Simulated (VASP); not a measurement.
**ZnCu2SnS4 with LDA: from relaxation to properties**

Wanted: the relaxed cell of ZnCu2SnS4 and its properties. The steps: full relaxation (LDA), second relaxation, single point with fields (LDA), band structure (LDA), density of states (LDA) and bands along the symmetry lines (LDA + SOC). The start is a cell from a database of measured crystal structures.

Method: LDA, no spin polarisation; plane waves and PAW (Sn_d, Zn, Cu, S), in VASP 6.6.1.

### 1. The starting structure

Before any relaxation, the start is as follows. Symmetry: I-4, No. 82, tetragonal system. Conventional cell: a = 5.434 Å, b = 5.434 Å, c = 10.850 Å, α = 90.00°, β = 90.00°, γ = 90.00°. Nearest to Sn lie 4 S at 2.41 Å. Nearest to Zn lie 4 S at 2.33 Å. Cu has 4 S at 2.33 Å nearest. S has 1 Zn at 2.33 Å and 2 Cu at 2.33 Å and 1 Sn at 2.41 Å nearest. Farther neighbours and most contacts between anions are not listed.

Structure file:

```cif
data_structure
_symmetry_space_group_name_H-M 'I-4'
_symmetry_Int_Tables_number 82
_cell_length_a 5.4342
_cell_length_b 5.4342
_cell_length_c 10.8496
_cell_angle_alpha 90.000
_cell_angle_beta 90.000
_cell_angle_gamma 90.000
_cell_volume 320.39
loop_
_atom_site_label
_atom_site_type_symbol
_atom_site_symmetry_multiplicity
_atom_site_Wyckoff_symbol
_atom_site_fract_x
_atom_site_fract_y
_atom_site_fract_z
_atom_site_occupancy
Sn1 Sn 2 b 0.50000 0.50000 0.00000 1
Zn1 Zn 2 d 0.50000 0.00000 0.25000 1
Cu1 Cu 2 c 0.00000 0.50000 0.25000 1
Cu2 Cu 2 a 0.00000 0.00000 0.00000 1
S1 S 8 g 0.25660 0.25620 0.37179 1
```

### 2. Full relaxation (LDA)

The start need not lie at this functional's minimum. ISIF = 3 frees volume, shape and positions, and EDIFFG sets the threshold on forces and stress at which the search stops. LDA, the lowest rung, knows the local density alone.

The input, INCAR:

```
SYSTEM = ZnCu2SnS4
PREC = Accurate
ENCUT = 400
EDIFF = 1E-06
NELM = 100
ISMEAR = -1
SIGMA = 0.05
LREAL = .FALSE.
ALGO = Normal
GGA = CA
NBANDS = 44
LORBIT = 11
LWAVE = .FALSE.
LCHARG = .FALSE.
KPAR = 4
IBRION = 2
NSW = 60
ISIF = 3
EDIFFG = -0.01
```

The input, POSCAR:

```
ZnCu2SnS4
1.0
   -2.7171000000      2.7171000000      5.4248000000
    2.7171000000     -2.7171000000      5.4248000000
    2.7171000000      2.7171000000     -5.4248000000
Sn Zn Cu S
1 1 2 4
Direct
    0.5000000000      0.5000000000      0.0000000000
    0.2500000000      0.7500000000      0.5000000000
    0.7500000000      0.2500000000      0.5000000000
    0.0000000000      0.0000000000      0.0000000000
    0.6279900000      0.6283900000      0.5128000000
    0.8848100000      0.3720100000      0.0004000000
    0.1155900000      0.1151900000      0.4872000000
    0.3716100000      0.8844100000      0.9996000000
```

The input, KPOINTS:

```
Automatic mesh
0
Gamma
7 7 7
0 0 0
```

PAW data sets: Sn_d, Zn, Cu and S (LDA family, release 64).

Run with:

```console
$ mpirun -np 4 vasp_std
```

The log of the run:

```text
[banner, memory and clock lines left out]
running    4 mpi-ranks, on    1 nodes
 distrk:  each k-point on    1 cores,    4 groups
 distr:  one band on    1 cores,    1 groups

 POSCAR found type information on POSCAR SnZnCuS
 POSCAR found :  4 types and       8 ions
 LDA part: xc-table for (Slater(with rela. corr.)+CA(PZ))
 , standard interpolation
 POSCAR, INCAR and KPOINTS ok, starting setup
 FFT: planning ... GRIDC
 FFT: planning ... GRID_SOFT
 FFT: planning ... GRID
 WAVECAR not read
 entering main loop
       N       E                     dE             d eps       ncg     rms          rms(c)
DAV:   1     0.661704258498E+03    0.66170E+03   -0.27497E+04  4596   0.175E+03
DAV:   2     0.747661841866E+02   -0.58694E+03   -0.56991E+03  4576   0.463E+02
DAV:   3    -0.324935216128E+02   -0.10726E+03   -0.10480E+03  5880   0.198E+02
DAV:   4    -0.403538401824E+02   -0.78603E+01   -0.77757E+01  6424   0.554E+01
DAV:   5    -0.406710721268E+02   -0.31723E+00   -0.31663E+00  6780   0.116E+01    0.169E+01
DAV:   6    -0.400449727747E+02    0.62610E+00   -0.35068E+01  7152   0.968E+01    0.123E+01
DAV:   7    -0.381430489679E+02    0.19019E+01   -0.10307E+01  6344   0.802E+01    0.791E+00
DAV:   8    -0.383647574576E+02   -0.22171E+00   -0.36936E+00  7200   0.205E+01    0.362E+00
DAV:   9    -0.382335279600E+02    0.13123E+00   -0.11675E+00  6424   0.195E+01    0.641E-01
DAV:  10    -0.382314496625E+02    0.20783E-02   -0.82951E-02  7024   0.509E+00    0.240E-01
DAV:  11    -0.382319127532E+02   -0.46309E-03   -0.11321E-02  7412   0.188E+00    0.184E-01
DAV:  12    -0.382319457129E+02   -0.32960E-04   -0.15134E-03  7480   0.800E-01    0.697E-02
DAV:  13    -0.382319170858E+02    0.28627E-04   -0.22718E-04  6544   0.153E-01    0.349E-02
DAV:  14    -0.382319026115E+02    0.14474E-04   -0.68536E-05  7292   0.143E-01    0.169E-02
DAV:  15    -0.382319034410E+02   -0.82951E-06   -0.18735E-05  6708   0.661E-02    0.770E-03
DAV:  16    -0.382319029944E+02    0.44656E-06   -0.39552E-06  3920   0.375E-02
   1 F= -.38231903E+02 E0= -.38231669E+02  d E =-.382319E+02
 curvature:   0.00 expect dE= 0.000E+00 dE for cont linesearch  0.000E+00
 trial: gam= 0.00000 g(F)=  0.806E-01 g(S)=  0.309E+00 ort = 0.000E+00 (trialstep = 0.100E+01)
 search vector abs. value=  0.390E+00
 bond charge predicted
       N       E                     dE             d eps       ncg     rms          rms(c)
DAV:   1    -0.442241465876E+02   -0.59922E+01   -0.93197E+01  5216   0.139E+02    0.217E+01
DAV:   2    -0.443622200611E+02   -0.13807E+00   -0.10091E+02  6044   0.175E+02    0.131E+01
DAV:   3    -0.383856778892E+02    0.59765E+01   -0.20444E+01  5812   0.157E+02    0.456E+00
DAV:   4    -0.386613273211E+02   -0.27565E+00   -0.11552E+01  7464   0.497E+01    0.498E+00
DAV:   5    -0.384404345527E+02    0.22089E+00   -0.31835E+00  6572   0.293E+01    0.185E+00
DAV:   6    -0.384202516173E+02    0.20183E-01   -0.19355E-01  6840   0.824E+00    0.124E+00
DAV:   7    -0.384154596922E+02    0.47919E-02   -0.44346E-02  7800   0.321E+00    0.334E-01
DAV:   8    -0.384141627189E+02    0.12970E-02   -0.16730E-02  6928   0.273E+00    0.135E-01
DAV:   9    -0.384143234716E+02   -0.16075E-03   -0.33187E-03  6720   0.647E-01    0.157E-01
DAV:  10    -0.384141626419E+02    0.16083E-03   -0.26327E-04  7224   0.318E-01    0.126E-01
DAV:  11    -0.384140320834E+02    0.13056E-03   -0.75292E-04  7856   0.514E-01    0.442E-02
DAV:  12    -0.384140411047E+02   -0.90213E-05   -0.21580E-04  6256   0.938E-02    0.435E-02
DAV:  13    -0.384140344321E+02    0.66726E-05   -0.13365E-05  7424   0.438E-02    0.280E-02
DAV:  14    -0.384140309364E+02    0.34956E-05   -0.16127E-05  6244   0.222E-02    0.846E-03
DAV:  15    -0.384140306106E+02    0.32580E-06   -0.15418E-06  2860   0.272E-02
   2 F= -.38414031E+02 E0= -.38413979E+02  d E =-.182128E+00
[...]
3 F= -.38416310E+02 E0= -.38416250E+02  d E =-.184407E+00
[...]
4 F= -.38465593E+02 E0= -.38465415E+02  d E =-.492831E-01
[...]
5 F= -.38470216E+02 E0= -.38469950E+02  d E =-.539063E-01
[...]
6 F= -.38470976E+02 E0= -.38470695E+02  d E =-.759938E-03
[...]
7 F= -.38470982E+02 E0= -.38470702E+02  d E =-.765753E-03
 curvature:  -0.50 expect dE=-0.120E-03 dE for cont linesearch -0.258E-08
 trial: gam= 0.15159 g(F)=  0.125E-03 g(S)=  0.116E-03 ort = 0.283E-05 (trialstep = 0.105E+01)
 search vector abs. value=  0.278E-03
 bond charge predicted
       N       E                     dE             d eps       ncg     rms          rms(c)
DAV:   1    -0.384715549551E+02   -0.57259E-03   -0.22206E-02  6420   0.145E+00    0.193E-01
DAV:   2    -0.384714172688E+02    0.13769E-03   -0.61579E-03  6608   0.146E+00    0.108E-01
DAV:   3    -0.384711911889E+02    0.22608E-03   -0.16298E-03  6232   0.889E-01    0.520E-02
DAV:   4    -0.384711630793E+02    0.28110E-04   -0.15231E-04  6952   0.136E-01    0.284E-02
DAV:   5    -0.384711552057E+02    0.78736E-05   -0.24413E-05  6952   0.108E-01    0.118E-02
DAV:   6    -0.384711546669E+02    0.53877E-06   -0.13149E-05  5888   0.102E-01    0.662E-03
DAV:   7    -0.384711540925E+02    0.57442E-06   -0.33679E-06  3684   0.638E-02
   8 F= -.38471154E+02 E0= -.38470880E+02  d E =-.171874E-03
 trial-energy change:   -0.000172  1 .order   -0.000174   -0.000253   -0.000095
 step:   1.6751(harm=  1.6751)  dis= 0.00207  next Energy=   -38.471185 (dE=-0.202E-03)
 reached required accuracy - stopping structural energy minimisation
```

The job ended after 20 min (4 MPI ranks of AMD EPYC 7R43, shared host; peak memory 1.6 GiB).

Lines that name or quote the potential files are left out of all logs, and their timing lines are given in words.

OUTCAR, selected parts (step 2):

```text
ion  position               nearest neighbor table
   1  0.500  0.500  0.000-   5 2.41   6 2.41   7 2.41   8 2.41
   2  0.250  0.750  0.500-   5 2.33   6 2.33   7 2.33   8 2.33
   3  0.750  0.250  0.500-   6 2.33   7 2.33   8 2.33   5 2.33
   4  0.000  0.000  0.000-   8 2.33   5 2.33   7 2.33   6 2.33
   5  0.628  0.628  0.513-   2 2.33   4 2.33   3 2.33   1 2.41
   6  0.885  0.372  0.000-   2 2.33   4 2.33   3 2.33   1 2.41
   7  0.116  0.115  0.487-   2 2.33   4 2.33   3 2.33   1 2.41
   8  0.372  0.884  1.000-   2 2.33   4 2.33   3 2.33   1 2.41

  LATTYP: Found a body centered tetragonal cell.
 ALAT       =     5.4342000000
 C/A-ratio  =     1.9965404291

 Subroutine GETGRP returns: Found  4 space group operations
 (whereof  4 operations were pure point group operations)

The static configuration has the point symmetry S_4 .

 Found     52 irreducible k-points:

   k-points           NKPTS =     52   k-points in BZ     NKDIM =     52   number of bands    NBANDS=     44

   dimension x,y,z NGX =    48 NGY =   48 NGZ =   48
   dimension x,y,z NGXF=    96 NGYF=   96 NGZF=   96

   ENCUT  =  400.0 eV  29.40 Ry    5.42 a.u.  10.84 10.84 10.84*2*pi/ulx,y,z

   NELECT =      72.0000    total number of electrons

 k-points in reciprocal lattice and weights: Automatic mesh
   0.00000000  0.00000000  0.00000000       0.003
   0.14285714 -0.00000000  0.00000000       0.023
   0.28571429 -0.00000000  0.00000000       0.023
   0.42857143 -0.00000000  0.00000000       0.023
   0.14285714  0.14285714  0.00000000       0.023
   0.28571429  0.14285714  0.00000000       0.023
  -0.28571429 -0.14285714  0.42857143       0.023
   0.42857143  0.14285714  0.00000000       0.023
  -0.42857143 -0.14285714 -0.42857143       0.023
[...]
-0.42857143  0.42857143  0.42857143       0.012
  -0.42857143 -0.42857143  0.42857143       0.006

 average (electrostatic) potential at core
       1-102.1335       2 -35.1878       3 -66.1217       4 -66.1387       5 -87.1590
       6 -87.1590       7 -87.1590       8 -87.1590

 E-fermi :   5.5085

 k-point     1 :       0.0000    0.0000    0.0000
  band No.  band energies     occupation
    ...
     32       3.3679      2.00000
     33       3.5738      2.00000
     34       5.3212      1.95394
     35       5.3212      1.95394
     36       5.3719      1.87787
     37       5.5657      0.48313
     38       7.1150      0.00000
     39       8.0607      0.00000
     40       8.9921      0.00000
     41       8.9921      0.00000
    ...

 k-point     2 :       0.1429   -0.0000    0.0000
  band No.  band energies     occupation
    ...
     32       3.5029      2.00000
     33       3.6586      2.00000
     34       4.6899      2.00000
     35       5.1169      1.99921
     36       5.2702      1.98312
     37       6.1974      0.00000
     38       7.4354      0.00000
     39       8.2929      0.00000
     40       8.7943      0.00000
     41       8.8823      0.00000
    ...

 k-point     3 :       0.2857   -0.0000    0.0000
  band No.  band energies     occupation
    ...
     32       3.6122      2.00000
     33       3.7779      2.00000
     34       4.2458      2.00000
     35       4.6338      2.00000
     36       5.0427      1.99982
     37       6.7120      0.00000
     38       8.2146      0.00000
     39       8.3109      0.00000
     40       8.5704      0.00000
     41       9.1109      0.00000
    ...

  Total       -0.0534816     -0.0534816      0.0256275      0.0000000      0.0000000      0.0000000
  in kB       -0.5694294     -0.5694294      0.2728607      0.0000000      0.0000000      0.0000000
  external PRESSURE =      -0.2886661 kB  Pullay stress =       0.0000000 kB

  energy-cutoff  :      400.00
  volume of cell :      150.48
      direct lattice vectors                 reciprocal lattice vectors
    -2.660742393  2.660742391  5.313851437    -0.000000000  0.187917478  0.094093711
     2.660742393 -2.660742391  5.313851437     0.187917478  0.000000000  0.094093711
     2.660742391  2.660742393 -5.313851437     0.187917478  0.187917478  0.000000000

 POSITION                                       TOTAL-FORCE (eV/Angst)
 -----------------------------------------------------------------------------------
      2.66074      2.66074      0.00000        -0.000000      0.000000      0.000000
      2.66074      0.00000      2.65693         0.000000      0.000000     -0.000000
     -0.00000      2.66074      2.65693         0.000000      0.000000      0.000000
      2.66074      2.66074     -5.31385        -0.000000      0.000000      0.000000
      1.38468      1.43158      3.92986        -0.001233      0.008391      0.002382
      1.22916      4.04543      1.38399        -0.008391     -0.001233     -0.002382
      1.27606      1.22916     -1.38399         0.001233     -0.008391      0.002382
      1.43158     -1.38468      6.69784         0.008391      0.001233     -0.002382
 -----------------------------------------------------------------------------------
    total drift:                               -0.000003     -0.000004     -0.000004

  FREE ENERGIE OF THE ION-ELECTRON SYSTEM (eV)
  ---------------------------------------------------
  free  energy   TOTEN  =       -38.4711540925 eV

  energy  without entropy=      -38.4706065915  energy(sigma->0) =      -38.47088034

 reached required accuracy - stopping structural energy minimisation

 total charge
# of ion       s       p       d       tot
------------------------------------------
    1        1.124   1.134  10.105  12.364
    2        0.559   0.532   9.801  10.892
    3        0.407   0.443   9.260  10.110
    4        0.407   0.440   9.259  10.107
    5        1.327   2.385   0.000   3.712
    6        1.327   2.385   0.000   3.712
    7        1.327   2.385   0.000   3.712
    8        1.327   2.385   0.000   3.712
--------------------------------------------------
tot          7.805  12.089  38.426  58.320

[... 3 further parts left out ...]
```

This run has no spin polarisation, although Cu can carry a moment. The gap is read on the k-mesh alone, so it is an upper bound where the band edges lie off the mesh. The run keeps the 4 symmetry operations of its start, so it cannot find a distortion of lower symmetry.

Relaxation path:

| step | energy less that of the first step (eV) | largest force (eV/Å) | pressure (GPa) | volume (Å³) |
| --- | --- | --- | --- | --- |
| 1 | 0.0000 | 0.6465 | -4.13 | 160.20 |
| 2 | -0.1821 | 0.5568 | 1.65 | 148.52 |
| 3 | -0.1844 | 0.5701 | 1.01 | 149.57 |
| 4 | -0.2337 | 0.1645 | 0.45 | 149.87 |
| 5 | -0.2383 | 0.0540 | 0.24 | 149.99 |
| 6 | -0.2391 | 0.0230 | -0.10 | 150.63 |
| 7 | -0.2391 | 0.0255 | -0.07 | 150.58 |
| 8 | -0.2393 | 0.0088 | -0.03 | 150.48 |

| conventional cell, symmetrised | before | after | change |
| --- | --- | --- | --- |
| a (Å) | 5.434 | 5.321 | -2.1 % |
| b (Å) | 5.434 | 5.321 | -2.1 % |
| c (Å) | 10.850 | 10.628 | -2.0 % |
| volume (Å³/atom) | 20.02 | 18.81 | -6.1 % |

The atoms that moved most (Å, as changes of fractional coordinates times the final cell):

| atom | dx | dy | dz | length |
| --- | --- | --- | --- | --- |
| S6 | -0.068 | 0.019 | 0.021 | 0.074 |
| S7 | -0.019 | -0.068 | -0.021 | 0.074 |
| S5 | 0.019 | 0.068 | -0.021 | 0.074 |
| S8 | 0.068 | -0.019 | 0.021 | 0.074 |

The relaxed structure:

```cif
data_structure
_symmetry_space_group_name_H-M 'P 1'
_symmetry_Int_Tables_number 1
_cell_length_a 6.5112
_cell_length_b 6.5112
_cell_length_c 6.5112
_cell_angle_alpha 131.761
_cell_angle_beta 131.761
_cell_angle_gamma 70.606
_cell_volume 150.48
loop_
_atom_site_label
_atom_site_type_symbol
_atom_site_fract_x
_atom_site_fract_y
_atom_site_fract_z
_atom_site_occupancy
Sn1 Sn 0.50000 0.50000 0.00000 1
Zn2 Zn 0.25000 0.75000 0.50000 1
Cu3 Cu 0.75000 0.25000 0.50000 1
Cu4 Cu 0.00000 0.00000 0.00000 1
S5 S 0.63880 0.62998 0.52923 1
S6 S 0.89043 0.36120 0.99119 1
S7 S 0.10076 0.10957 0.47077 1
S8 S 0.37002 0.89924 0.00881 1
```

This step gave:

- electrons: 72
- bands: 44
- irreducible k-points: 52
- symmetry operations: 4
- free energy (TOTEN): -38.47 eV
- energy at zero smearing: -38.47 eV
- Fermi energy: 5.508 eV
- pressure: -0.02887 GPa
- metallic: no
- valence top at k: 0, 0, 0
- conduction bottom at k: 0, 0, 0
- least direct gap at k: 0, 0, 0
- SCF cycles over all ionic steps: 79
- gap on the k-mesh: 0.1938 eV
- least direct gap on the k-mesh: 0.1938 eV

It ends with a largest force of 0.009 eV/Å and a pressure of -0.03 GPa. The volume lies -6.1 % from that of the database's start, which holds the thermal and zero-point expansion of its experiment. LDA is known to overbind.

(Part 1 of 4 ends here.)

[Lines on the potential files, build, host, timing and source positions are cut from VASP's logs without a mark.]

[Logs are printed without paths, hosts, clocks, repeated set-up lines and the standing remarks that a program may print on its own settings, such as how far it seeks lower states.]

[Hosts, paths, dates, database ids (printed as entryN), source tags and the programs' standing remarks are cut or masked in the printed files.]

[A measured line is paired with the nearest computed mode of its activity, which favours agreement.]

[In band tables of VASP the shares of atoms and orbitals are scaled to a sum of 1 inside the atoms' spheres.]
